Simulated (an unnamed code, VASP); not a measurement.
# Al2GaP3O12 (C2): VASP beside the unnamed code, part 2 of 4

Wanted: the spread between two codes on one cell, functional and k mesh. Of the first pair: The structure shown is the end of the unnamed-code relaxation below.

VASP 6.6.1 and the unnamed code.

So far: Set-up; the unnamed code: relaxation, PBEsol.

## (3) VASP: single point, PBEsol, relaxed atoms in a fixed cell, pair 1

Level of this step: PBEsol, zero-moment start; plane waves and PAW (Al, Ga_d, P, O) (VASP).

The same cell, functional, mesh and smearing now go to VASP, with its own data sets.

Lines of VASP's logs that name or quote its potential files are left out.

Contents of INCAR:

```
SYSTEM = Al2GaP3O12
PREC = Accurate
ENCUT = 520
EDIFF = 1E-06
NELM = 200
ISMEAR = -1
SIGMA = 0.002
LREAL = Auto
ALGO = Normal
GGA = PS
NBANDS = 264
ISPIN = 2
MAGMOM = 0 0 0 0 0 0 0 0 0 0 0 0 0 0 0 0 0 0 0 0 0 0 0 0 0 0 0 0 0 0 0 0 0 0 0 0 0 0 0 0 0 0 0 0 0 0 0 0 0 0 0 0 0 0 0 0 0 0 0 0 0 0 0 0 0 0 0 0 0 0 0 0
LORBIT = 11
LWAVE = .FALSE.
LCHARG = .FALSE.
ISIF = 2
ISYM = 2
LASPH = .TRUE.
GGA_COMPAT = .FALSE.
NCORE = 2
```

Contents of POSCAR:

```
Al2GaP3O12
1.0
    8.5754128100     -4.9779479900     -0.0427180100
    8.5754128100      4.9779479900     -0.0427180100
   -0.0838676600      0.0000000000     11.0343038500
Al Ga P O
8 4 12 48
Direct
    0.2687141850      0.5005795550      0.1674223100
    0.9994204450      0.2312858150      0.8325776900
    0.2687141850      0.0005795550      0.1674223100
    0.9994204450      0.7312858150      0.8325776900
    0.7687141850      0.5005795550      0.1674223100
    0.4994204450      0.2312858150      0.8325776900
    0.7687141850      0.0005795550      0.1674223100
    0.4994204450      0.7312858150      0.8325776900
    0.2334357450      0.2665642550      0.5000000000
    0.2334357450      0.7665642550      0.5000000000
    0.7334357450      0.2665642550      0.5000000000
    0.7334357450      0.7665642550      0.5000000000
    0.2343312800      0.2656687200      0.0000000000
    0.2681104750      0.0021821250      0.6673952900
    0.4978178750      0.2318895250      0.3326047100
    0.2343312800      0.7656687200      0.0000000000
    0.2681104750      0.5021821250      0.6673952900
    0.4978178750      0.7318895250      0.3326047100
    0.7343312800      0.2656687200      0.0000000000
    0.7681104750      0.0021821250      0.6673952900
    0.9978178750      0.2318895250      0.3326047100
    0.7343312800      0.7656687200      0.0000000000
    0.7681104750      0.5021821250      0.6673952900
    0.9978178750      0.7318895250      0.3326047100
    0.2074555400      0.4513476350      0.5566782100
    0.4401191450      0.3541025500      0.2316637000
    0.3543068650      0.2058891150      0.8975361600
    0.0486523650      0.2925444600      0.4433217900
    0.1458974500      0.0598808550      0.7683363000
    0.2941108850      0.1456931350      0.1024638400
    0.2084804800      0.4215806000      0.0503833800
    0.4209615100      0.3682307150      0.7162293500
    0.3676205950      0.1996070275      0.3721711500
    0.0784194000      0.2915195200      0.9496166200
    0.1317692850      0.0790384900      0.2837706500
    0.3003929725      0.1323794050      0.6278288500
    0.2074555400      0.9513476350      0.5566782100
    0.4401191450      0.8541025500      0.2316637000
    0.3543068650      0.7058891150      0.8975361600
    0.0486523650      0.7925444600      0.4433217900
    0.1458974500      0.5598808550      0.7683363000
    0.2941108850      0.6456931350      0.1024638400
    0.2084804800      0.9215806000      0.0503833800
    0.4209615100      0.8682307150      0.7162293500
    0.3676205950      0.6996070275      0.3721711500
    0.0784194000      0.7915195200      0.9496166200
    0.1317692850      0.5790384900      0.2837706500
    0.3003929725      0.6323794050      0.6278288500
    0.7074555400      0.4513476350      0.5566782100
    0.9401191450      0.3541025500      0.2316637000
    0.8543068650      0.2058891150      0.8975361600
    0.5486523650      0.2925444600      0.4433217900
    0.6458974500      0.0598808550      0.7683363000
    0.7941108850      0.1456931350      0.1024638400
    0.7084804800      0.4215806000      0.0503833800
    0.9209615100      0.3682307150      0.7162293500
    0.8676205950      0.1996070275      0.3721711500
    0.5784194000      0.2915195200      0.9496166200
    0.6317692850      0.0790384900      0.2837706500
    0.8003929725      0.1323794050      0.6278288500
    0.7074555400      0.9513476350      0.5566782100
    0.9401191450      0.8541025500      0.2316637000
    0.8543068650      0.7058891150      0.8975361600
    0.5486523650      0.7925444600      0.4433217900
    0.6458974500      0.5598808550      0.7683363000
    0.7941108850      0.6456931350      0.1024638400
    0.7084804800      0.9215806000      0.0503833800
    0.9209615100      0.8682307150      0.7162293500
    0.8676205950      0.6996070275      0.3721711500
    0.5784194000      0.7915195200      0.9496166200
    0.6317692850      0.5790384900      0.2837706500
    0.8003929725      0.6323794050      0.6278288500
```

Contents of KPOINTS:

```
Points of the shifted mesh
1
Reciprocal
 0.2500000000  0.2500000000  0.2500000000 1
```

The projector-augmented-wave data sets are Al, Ga_d, P and O (PBE family, release 64).

Run with:

```bash
$ mpirun -np 8 vasp_std
```

Numbers of over 12 decimals in the logs are rounded to 6 here.

The log of the run:

```text
[banner, memory and clock lines left out]
running    8 mpi-ranks, on    1 nodes
[...]
|                                                                             |
|               ----> ADVICE to this user running VASP <----                  |
|                                                                             |
|     You enforced a specific xc type in the INCAR file but a different       |
|     [... a line on the potential file left out ...]
|     I HOPE YOU KNOW WHAT YOU ARE DOING!                                     |
|                                                                             |

 LDA part: xc-table for (Slater+PW92), standard interpolation
 POSCAR, INCAR and KPOINTS ok, starting setup
[...]
entering main loop
       N       E                     dE             d eps       ncg     rms          rms(c)
DAV:   1     0.544632191204E+04    0.54463E+04   -0.18511E+05  1056   0.175E+03
DAV:   2     0.281961592126E+03   -0.51644E+04   -0.48881E+04  1256   0.470E+02
DAV:   3    -0.549047253892E+03   -0.83101E+03   -0.81399E+03  1288   0.207E+02
DAV:   4    -0.610628494052E+03   -0.61581E+02   -0.61178E+02  1552   0.569E+01
[...]
DAV:  16    -0.545731704215E+03    0.48604E-05   -0.13722E-05  1344   0.203E-02    0.820E-03
DAV:  17    -0.545731702038E+03    0.21773E-05   -0.13777E-05  1424   0.150E-02    0.579E-03
DAV:  18    -0.545731702694E+03   -0.65662E-06   -0.66859E-06  1224   0.686E-03
   1 F= -.54573170E+03 E0= -.54573170E+03  d E =-.748667E-12  mag=    -0.0000
```

OUTCAR, selected parts (step 3):

```text
  Total       -1.0103531     -1.3196777     -1.0123595      0.0000000      0.0000000     -0.1470637
  in kB       -1.7183826     -2.2444740     -1.7217951      0.0000000      0.0000000     -0.2501221
  external PRESSURE =      -1.8948839 kB  Pullay stress =       0.0000000 kB

 POSITION                                       TOTAL-FORCE (eV/Angst)
 -----------------------------------------------------------------------------------
      6.58297      1.15421      1.81453         0.011899     -0.006421      0.006701
     10.48399     -3.82373      9.13434        -0.011899     -0.006421     -0.006701
      2.29526     -1.33476      1.83588         0.011899     -0.006421      0.006701
     14.77169     -1.33476      9.11298        -0.011899     -0.006421     -0.006701
     10.87068     -1.33476      1.79317         0.011899     -0.006421      0.006701
      6.19628     -1.33476      9.15570        -0.011899     -0.006421     -0.006701
      6.58297     -3.82373      1.81453         0.011899     -0.006421      0.006701
     10.48399      1.15421      9.13434        -0.011899     -0.006421     -0.006701
      4.24577      0.16491      5.49579         0.000000      0.016273      0.000000
      8.53348      2.65389      5.47443         0.000000      0.016273      0.000000
      8.53348     -2.32406      5.47443         0.000000      0.016273      0.000000
[...]
11.07906      2.06079      2.50096        -0.015088     -0.008165      0.020074
      9.01634      1.75016      9.85840        -0.000486      0.028649      0.029339
[...]
-----------------------------------------------------------------------------------
    total drift:                                0.000000      0.036145      0.000000

  FREE ENERGIE OF THE ION-ELECTRON SYSTEM (eV)
  ---------------------------------------------------
  free  energy   TOTEN  =      -545.7317026943 eV

  energy  without entropy=     -545.7317026943  energy(sigma->0) =     -545.73170269

 magnetization (x)
# of ion       s       p       d       tot
------------------------------------------
    1       -0.000  -0.000   0.000  -0.000
    2       -0.000  -0.000   0.000  -0.000
    3       -0.000  -0.000   0.000  -0.000
    4       -0.000  -0.000   0.000  -0.000
    5       -0.000  -0.000   0.000  -0.000
    6       -0.000  -0.000   0.000  -0.000
    7       -0.000  -0.000   0.000  -0.000
    8       -0.000  -0.000   0.000  -0.000
    9        0.000   0.000   0.000   0.000
   10        0.000   0.000   0.000   0.000
   11        0.000   0.000   0.000   0.000
   12        0.000   0.000   0.000   0.000
   13        0.000   0.000   0.000   0.000
[...]
--------------------------------------------------
tot         -0.000   0.000   0.000   0.000

[... 3 further parts left out ...]
[key lines of the parts left out:]
E-fermi :   0.6310
```

The run ends at a pressure of -0.19 GPa, with forces up to 0.043 eV/Å.

## (4) Side by side

Known differences besides the potentials themselves: the cutoff is 420 eV in the unnamed code and 520 eV in VASP (PREC = Accurate, projectors in real space); the unnamed code makes its cores anew for this functional, VASP keeps those of its PBE data sets. Total energies have different zeros and are not compared.

Compared:

| quantity | unnamed code | VASP | difference |
| --- | --- | --- | --- |
| gap on the k mesh (eV) | 5.463 | 5.458 | +0.005 |

The largest component of a force difference here is 31 meV/Å. A gap on the mesh is an upper bound, since the band edges may lie between its points.

## (5) the unnamed code: relaxation, PBEsol

The two programs are compared at the cell with which this relaxation starts, whose forces are those of its first step.

The structure compared here is the start of the unnamed-code relaxation; VASP solves that cell, so the two are compared at the walk's first step.

Contents of input.yaml:

```yaml
crystal:
  lattice:
    - [8.57541281, -4.97794799, -0.04271801]
    - [8.57541281, 4.97794799, -0.04271801]
    - [-0.08386766, 0.0, 11.03430385]
  atoms:
    - { symbol: Al, position: [0.26871419, 0.50057955, 0.16742231] }
    - { symbol: Al, position: [-0.00057955, 0.23128581, 0.83257769] }
    - { symbol: Ga, position: [0.23343575, 0.26656425, 0.5] }
    - { symbol: P, position: [0.23433128, 0.26566872, 0.0] }
    - { symbol: P, position: [0.26811048, 0.00218213, 0.66739529] }
    - { symbol: P, position: [0.49781787, 0.23188952, 0.33260471] }
    - { symbol: O, position: [0.20745554, 0.45134764, 0.55667821] }
    - { symbol: O, position: [0.44011915, 0.35410255, 0.2316637] }
    - { symbol: O, position: [0.35430687, 0.20588911, 0.89753616] }
    - { symbol: O, position: [0.04865236, 0.29254446, 0.44332179] }
    - { symbol: O, position: [0.14589745, 0.05988085, 0.7683363] }
    - { symbol: O, position: [0.29411089, 0.14569313, 0.10246384] }
    - { symbol: O, position: [0.20848048, 0.4215806, 0.05038338] }
    - { symbol: O, position: [0.42096151, 0.36823072, 0.71622935] }
    - { symbol: O, position: [0.3676206, 0.19960703, 0.37217115] }
    - { symbol: O, position: [0.0784194, 0.29151952, 0.94961662] }
    - { symbol: O, position: [0.13176928, 0.07903849, 0.28377065] }
    - { symbol: O, position: [0.30039297, 0.1323794, 0.62782885] }
    - { symbol: Al, position: [0.26871419, 1.00057955, 0.16742231] }
    - { symbol: Al, position: [-0.00057955, 0.73128581, 0.83257769] }
    - { symbol: Ga, position: [0.23343575, 0.76656425, 0.5] }
    - { symbol: P, position: [0.23433128, 0.76566872, 0.0] }
    - { symbol: P, position: [0.26811048, 0.50218213, 0.66739529] }
    - { symbol: P, position: [0.49781787, 0.73188952, 0.33260471] }
    - { symbol: O, position: [0.20745554, 0.95134764, 0.55667821] }
    - { symbol: O, position: [0.44011915, 0.85410255, 0.2316637] }
    - { symbol: O, position: [0.35430687, 0.70588911, 0.89753616] }
    - { symbol: O, position: [0.04865236, 0.79254446, 0.44332179] }
    - { symbol: O, position: [0.14589745, 0.55988085, 0.7683363] }
    - { symbol: O, position: [0.29411089, 0.64569313, 0.10246384] }
    - { symbol: O, position: [0.20848048, 0.9215806, 0.05038338] }
    - { symbol: O, position: [0.42096151, 0.86823072, 0.71622935] }
    - { symbol: O, position: [0.3676206, 0.69960703, 0.37217115] }
    - { symbol: O, position: [0.0784194, 0.79151952, 0.94961662] }
    - { symbol: O, position: [0.13176928, 0.57903849, 0.28377065] }
    - { symbol: O, position: [0.30039297, 0.6323794, 0.62782885] }
    - { symbol: Al, position: [0.76871419, 0.50057955, 0.16742231] }
    - { symbol: Al, position: [0.49942045, 0.23128581, 0.83257769] }
    - { symbol: P, position: [0.73343575, 0.26656425, 0.5] }
    - { symbol: P, position: [0.73433128, 0.26566872, 0.0] }
    - { symbol: P, position: [0.76811048, 0.00218213, 0.66739529] }
    - { symbol: P, position: [0.99781787, 0.23188952, 0.33260471] }
    - { symbol: O, position: [0.70745554, 0.45134764, 0.55667821] }
    - { symbol: O, position: [0.94011915, 0.35410255, 0.2316637] }
    - { symbol: O, position: [0.85430687, 0.20588911, 0.89753616] }
    - { symbol: O, position: [0.54865236, 0.29254446, 0.44332179] }
    - { symbol: O, position: [0.64589745, 0.05988085, 0.7683363] }
    - { symbol: O, position: [0.79411089, 0.14569313, 0.10246384] }
    - { symbol: O, position: [0.70848048, 0.4215806, 0.05038338] }
    - { symbol: O, position: [0.92096151, 0.36823072, 0.71622935] }
    - { symbol: O, position: [0.8676206, 0.19960703, 0.37217115] }
    - { symbol: O, position: [0.5784194, 0.29151952, 0.94961662] }
    - { symbol: O, position: [0.63176928, 0.07903849, 0.28377065] }
    - { symbol: O, position: [0.80039297, 0.1323794, 0.62782885] }
    - { symbol: Al, position: [0.76871419, 1.00057955, 0.16742231] }
    - { symbol: Al, position: [0.49942045, 0.73128581, 0.83257769] }
    - { symbol: Ga, position: [0.73343575, 0.76656425, 0.5] }
    - { symbol: P, position: [0.73433128, 0.76566872, 0.0] }
    - { symbol: P, position: [0.76811048, 0.50218213, 0.66739529] }
    - { symbol: P, position: [0.99781787, 0.73188952, 0.33260471] }
    - { symbol: O, position: [0.70745554, 0.95134764, 0.55667821] }
    - { symbol: O, position: [0.94011915, 0.85410255, 0.2316637] }
    - { symbol: O, position: [0.85430687, 0.70588911, 0.89753616] }
    - { symbol: O, position: [0.54865236, 0.79254446, 0.44332179] }
    - { symbol: O, position: [0.64589745, 0.55988085, 0.7683363] }
    - { symbol: O, position: [0.79411089, 0.64569313, 0.10246384] }
    - { symbol: O, position: [0.70848048, 0.9215806, 0.05038338] }
    - { symbol: O, position: [0.92096151, 0.86823072, 0.71622935] }
    - { symbol: O, position: [0.8676206, 0.69960703, 0.37217115] }
    - { symbol: O, position: [0.5784194, 0.79151952, 0.94961662] }
    - { symbol: O, position: [0.63176928, 0.57903849, 0.28377065] }
    - { symbol: O, position: [0.80039297, 0.6323794, 0.62782885] }
  host:
    repeats: [2, 2, 1]
    atoms:
      - { symbol: Al, position: [0.53742837, 1.00115911, 0.16742231] }
      - { symbol: Al, position: [-0.00115911, 0.46257163, 0.83257769] }
      # ... 16 more atoms of the perfect host
total_charge: 2
basis:
  ecutwfc: 420
  xc_grid: 2
hamiltonian:
  xc: pbesol
kpoints:
  mp_grid: { grid: [1, 1, 1], shift: [0.25, 0.25, 0.25] }
scf:
  occupations: { method: fixed }
  max_iter: 100
output:
  forces: true
  charged_corrections:
    epsilon: [2.54, 2.5, 2.55]
    static_epsilon: [5.26, 4.93, 5.05]
    defect_position: [0.733436, 0.266564, 0.5]
relax:
  f_tol: 0.02
  max_steps: 80
  random_displacement: { amplitude: 0.05, seed: 8947 }
checkpoint:
  write: "../qp2.relax.run"
  compress: false
  write_wavefunctions: true
  write_every: 100000
```

Run with:

```bash
$ dft run input.yaml --threads 4 --pin off --max-ram 7536MiB --backend cpu --events-out ev --progress --plain --runs-dir out
```

The log of the run:

```text
[...]
Crystal: 72 atoms, lattice volume = 942.028 Å³
Basis set: ecut = 420 eV, 18429 PW (Γ), exchange–correlation on 144×144×150 points (8 copies of the dense FFT grid, shifted against one another)
Bands: 279, of which v1, the nominal top of the filled ones, is band 207 counted from 1 (206 counted from 0)
Symmetry: 1 space group operations
k-points: 1
[...]
SCF iter   1: F=—  HF=-52027.467332 eV  |F-HF|=—  |Δ(HF+E_count)|=         —  Δρ=1.65e-2  dr2=5.81e0  ethr=1.77e-3  ⟨swp⟩=6.0  Hψ=1018  notcnv=0  defer=68
[...]
- { symbol: Al, position: [0.774630, 0.993791, 0.159837] }
    - { symbol: Al, position: [0.494614, 0.727588, 0.828908] }
    - { symbol: Ga, position: [0.730493, 0.759577, 0.490111] }
    - { symbol: P, position: [0.731547, 0.764588, -0.00490447] }
    - { symbol: P, position: [0.771787, 0.488125, 0.667579] }
    - { symbol: P, position: [0.997807, 0.732053, 0.331125] }
[...]
- { symbol: O, position: [0.865606, 0.699343, 0.365529] }
    - { symbol: O, position: [0.578209, 0.782667, 0.945815] }
    - { symbol: O, position: [0.620051, 0.585723, 0.279321] }
    - { symbol: O, position: [0.802890, 0.604990, 0.605223] }
```

Run time: 1.8 min. Hardware: 4 threads of Arm Neoverse V2, shared host; peak memory 1.7 GiB.

(Continued in part 3 of 4.)

[Lines on the potential files, build, host, timing and source positions are cut from VASP's logs without a mark.]

[Logs are printed without paths, hosts, clocks, repeated set-up lines and the standing remarks that a program may print on its own settings, such as how far it seeks lower states.]

[Hosts, paths, dates, database ids (printed as entryN), source tags and the programs' standing remarks are cut or masked in the printed files.]

[VASP runs that did not converge can be left out without a line of their own.]
